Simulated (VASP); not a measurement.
# TlS (Pm-3m) in VASP: single point with PBEsol

Aim: the single point of TlS with PBEsol.

All numbers are computed with VASP 6.6.1; they aren't measurements. Logs are shortened: lines on timing, memory, paths and dates and some standing lists are left out, and cuts for length are marked.

**1. The cell of the first run**

It takes space group Pm-3m (No. 221, cubic). Conventional cell: a = 3.596 Å, b = 3.596 Å, c = 3.596 Å, α = 90.00°, β = 90.00°, γ = 90.00°. Within 4.1 Å of Tl (site symmetry m-3m) lie 8 S at 3.11 Å and 6 Tl at 3.60 Å. S (site symmetry m-3m) has 8 Tl at 3.11 Å and 6 S at 3.60 Å within 4.1 Å.

**2. Single point, PBEsol**

The input, INCAR:

```
SYSTEM = TlS
PREC = Accurate ; ENCUT = 500
EDIFF = 1E-6 ; ISMEAR = -1
SIGMA = 0.05 ; LREAL = .FALSE.
LASPH = .TRUE. ; NELM = 120
ALGO = Normal ; ISIF = 2
LWAVE = .FALSE. ; LCHARG = .FALSE.
GGA = PS ; NBANDS = 16
GGA_COMPAT = .FALSE.
```

The input, KPOINTS:

```
regular mesh
0
G
  12 12 12
  0 0 0
```

The input, POSCAR:

```
TlS
1.0
    3.5956350000      0.0000000000      0.0000000000
    0.0000000000      3.5956350000      0.0000000000
    0.0000000000      0.0000000000      3.5956350000
Tl S
1 1
Direct
    0.5000000000      0.5000000000      0.5000000000
    0.0000000000      0.0000000000      0.0000000000
```

Potentials or basis: VASP PAW PBE potentials, release 64 (Tl_d, S).

Launch:

```console
$ cat potpaw_PBE.64/Tl_d/POTCAR potpaw_PBE.64/S/POTCAR > POTCAR
$ mpirun -np 1 vasp_std > vasp.out
```

OUTCAR:

```text
SYSTEM = TlS
   PREC = Accurate
   ENCUT = 500
   EDIFF = 1E-6
   ISMEAR = -1
   LREAL = .FALSE.
   LASPH = .TRUE.
   NELM = 120
   ISIF = 2
   GGA = PS

 ion  position               nearest neighbor table
   1  0.500  0.500  0.500-   2 3.11   2 3.11   2 3.11   2 3.11   2 3.11   2 3.11   2 3.11   2 3.11

   2  0.000  0.000  0.000-   1 3.11   1 3.11   1 3.11   1 3.11   1 3.11   1 3.11   1 3.11   1 3.11

  LATTYP: Found a simple cubic cell.
 ALAT       =     3.5956350000

  Lattice vectors:

 A1 = (   3.5956350000,   0.0000000000,   0.0000000000)
 A2 = (   0.0000000000,   3.5956350000,   0.0000000000)
 A3 = (   0.0000000000,   0.0000000000,   3.5956350000)

Analysis of symmetry for initial positions (statically):
=====================================================================
 Subroutine PRICEL returns:
 Original cell was already a primitive cell.

 Routine SETGRP: Setting up the symmetry group for a
 simple cubic supercell.

 Subroutine GETGRP returns: Found 48 space group operations
 (whereof 48 operations were pure point group operations)
 out of a pool of 48 trial point group operations.

The static configuration has the point symmetry O_h .

Analysis of symmetry for dynamics (positions and initial velocities):
=====================================================================
 Subroutine PRICEL returns:
 Original cell was already a primitive cell.

 Routine SETGRP: Setting up the symmetry group for a
 simple cubic supercell.

 Subroutine GETGRP returns: Found 48 space group operations
 (whereof 48 operations were pure point group operations)
 out of a pool of 48 trial point group operations.

The dynamic configuration has the point symmetry O_h .

 Subroutine INISYM returns: Found 48 space group operations
 (whereof 48 operations are pure point group operations),
 and found     1 'primitive' translations

----------------------------------------------------------------------------------------

                                     Primitive cell

  volume of cell :      46.4865

  direct lattice vectors                    reciprocal lattice vectors
     3.595635000  0.000000000  0.000000000     0.278114992  0.000000000  0.000000000
     0.000000000  3.595635000  0.000000000     0.000000000  0.278114992  0.000000000
     0.000000000  0.000000000  3.595635000     0.000000000  0.000000000  0.278114992

  length of vectors
     3.595635000  3.595635000  3.595635000     0.278114992  0.278114992  0.278114992

[... 74 lines left out ...]
   ISPIN  =      1    spin polarized calculation?
   LNONCOLLINEAR =      F non collinear calculations
   LSORBIT =      F    spin-orbit coupling
   LASPH  =      T    aspherical Exc in radial PAW
   ENCUT  =  500.0 eV  36.75 Ry    6.06 a.u.   6.56  6.56  6.56*2*pi/ulx,y,z
   NELM   =    120;   NELMIN=  2; NELMDL= -5     # of ELM steps
   EDIFF  = 0.1E-05   stopping-criterion for ELM
   LREAL  =      F    real-space projection
   EDIFFG = 0.1E-04   stopping-criterion for IOM
   NSW    =      0    number of steps for IOM
   IBRION =     -1    ionic relax: 0-MD 1-quasi-New 2-CG
   NFREE  =      0    steps in history (QN), initial steepest desc. (CG)
   ISIF   =      2    stress and relaxation
   ISYM   =      2    0-nonsym 1-usesym 2-fastsym
   POTIM  = 0.5000    time-step for ionic-motion
   TEBEG  =    0.0;   TEEND  =   0.0 temperature during run
   PSTRESS=    0.0 pullay stress
   NELECT =      19.0000    total number of electrons
   NUPDOWN=      -1.0000    fix difference up-down
   EMIN   =  10.00;   EMAX   =-10.00  energy-range for DOS
   EFERMI =   0.00;   METHOD = LEGACY
   ISMEAR =    -1;   SIGMA  =   0.05  broadening in eV -4-tet -1-fermi 0-gaus
   EFERMI_NEDOS =   21; number of points for ismear=-14 and -15
   IALGO  =     38    algorithm
   IMIX   =      4    mixing-type and parameters
     AMIX     =   0.40;   BMIX     =  1.00
     AMIX_MAG =   1.60;   BMIX_MAG =  1.00
  volume/ion in A,a.u.               =      23.24       156.85
  Fermi-wavevector in a.u.,A,eV,Ry     =   1.214928  2.295880 20.082870  1.476049
  Thomas-Fermi vector in A             =   2.350331
   LORBIT       =      0    0 simple, 1 ext, 2 COOP (PROOUT), +10 PAW based schemes
   GGA     = PS    functional components
   LHFCALC =     F    Hartree Fock is set to
   AEXX    =    0.0000 exact exchange contribution
   IVDW    =     0    specifies the selected vdW correction
   LEPSILON=     F    determine dielectric tensor
   LRPA    =     F    only Hartree local field effects (RPA)
 non-spin polarized calculation
  energy-cutoff  :      500.00
  volume of cell :       46.49
 maximum number of plane-waves:      1208
 NGX is ok and might be reduce to    28
   NGX = 13   NGY = 13   NGZ = 13

 number of electron      18.9999995 magnetization

 Free energy of the ion-electron system (eV)
  ---------------------------------------------------
  ext. energy  EPLUGINS =         0.00000000
  ---------------------------------------------------
  free energy    TOTEN  =        -7.00943726 eV

  energy without entropy =       -6.99853123  energy(sigma->0) =       -7.00398425

 E-fermi :   5.1480     XC(G=0): -10.4599

 val. band max:        5.1452220248   @ k =   0.4167   0.3333   0.0000
 cond. band min:       5.1556871038   @ k =   0.5000   0.2500   0.0000
 fundamental gap:      0.0104650790
 Fermi energy:         5.1479723580

 k-point     1 :       0.0000    0.0000    0.0000
  band No.  band energies     occupation
      1      -7.5071      2.00000
      2      -5.4500      2.00000
      3      -5.4500      2.00000
      4      -5.0313      2.00000
      5      -5.0313      2.00000
      6      -5.0313      2.00000
[... 433 lines left out ...]
      3      -5.1474      2.00000
      4      -5.1149      2.00000
      5      -4.9985      2.00000
      6      -4.6689      2.00000
[... 8 lines left out ...]
     15      16.3854      0.00000
     16      17.8905      0.00000

 [... further k-points ...]
[... 5 lines left out ...]
  --------------------------------------------------------------------------------------
  -------------------------------------------------------------------------------------
  Total       -0.9841970     -0.9841970     -0.9841970     -0.0000000      0.0000000     -0.0000000
  in kB      -33.9207803    -33.9207803    -33.9207803     -0.0000000      0.0000000     -0.0000000
  external PRESSURE =     -33.9207803 kB  Pullay stress =       0.0000000 kB

 VOLUME and BASIS-vectors are now :
 -----------------------------------------------------------------------------
  energy-cutoff  :      500.00
  volume of cell :       46.49
      direct lattice vectors                 reciprocal lattice vectors
     3.595635000  0.000000000  0.000000000     0.278114992  0.000000000  0.000000000
     0.000000000  3.595635000  0.000000000     0.000000000  0.278114992  0.000000000
     0.000000000  0.000000000  3.595635000     0.000000000  0.000000000  0.278114992

 POSITION                                       TOTAL-FORCE (eV/Angst)
 -----------------------------------------------------------------------------------
      1.79782      1.79782      1.79782         0.000000      0.000000      0.000000
      0.00000      0.00000      0.00000         0.000000      0.000000      0.000000
 -----------------------------------------------------------------------------------
    total drift:                                0.000000      0.000000      0.000000

  FREE ENERGIE OF THE ION-ELECTRON SYSTEM (eV)
  ---------------------------------------------------
  free  energy   TOTEN  =        -7.0094372644 eV

  energy  without entropy=       -6.9985312326  energy(sigma->0) =       -7.00398425
```

OSZICAR:

```text
N       E                     dE             d eps       ncg     rms          rms(c)
DAV:   1     0.772469359770E+02    0.77247E+02   -0.90457E+03  2712   0.101E+03
DAV:   2    -0.538358922651E+01   -0.82631E+02   -0.80094E+02  3520   0.222E+02
DAV:   3    -0.727854251063E+01   -0.18950E+01   -0.18889E+01  3256   0.295E+01
DAV:   4    -0.728726523811E+01   -0.87227E-02   -0.87223E-02  3512   0.246E+00
DAV:   5    -0.728736529691E+01   -0.10006E-03   -0.10006E-03  3296   0.250E-01    0.516E+00
DAV:   6    -0.701863311912E+01    0.26873E+00   -0.49740E-01  2992   0.539E+00    0.386E+00
DAV:   7    -0.701265910780E+01    0.59740E-02   -0.52445E-02  3136   0.147E+00    0.205E+00
DAV:   8    -0.700952214784E+01    0.31370E-02   -0.69633E-03  3232   0.643E-01    0.109E-01
DAV:   9    -0.700941893367E+01    0.10321E-03   -0.38253E-04  3512   0.166E-01    0.606E-02
DAV:  10    -0.700944092796E+01   -0.21994E-04   -0.75434E-05  3040   0.548E-02    0.246E-02
DAV:  11    -0.700943757914E+01    0.33488E-05   -0.78206E-06  3280   0.238E-02    0.616E-03
DAV:  12    -0.700943726439E+01    0.31475E-06   -0.11032E-06  2120   0.704E-03
   1 F= -.70094373E+01 E0= -.70039842E+01  d E =-.109060E-01
```

Run time: 23 s. Hardware: 1 thread of Intel Xeon Platinum 8488C (Sapphire Rapids), shared host; peak memory 0.19 GiB.

Results:

```yaml
Free_energy: -7.0094 eV
Pressure: -3.4 GPa
Band_gap_on_the_k_mesh: zero (an odd number of electrons rules out a gap without spin polarisation)
```

Caveat: the cell stands under tension; the PAW data sets were made with another functional, which shifts forces and pressure a little; spin-orbit coupling is left out, which moves the levels of the heavy elements.
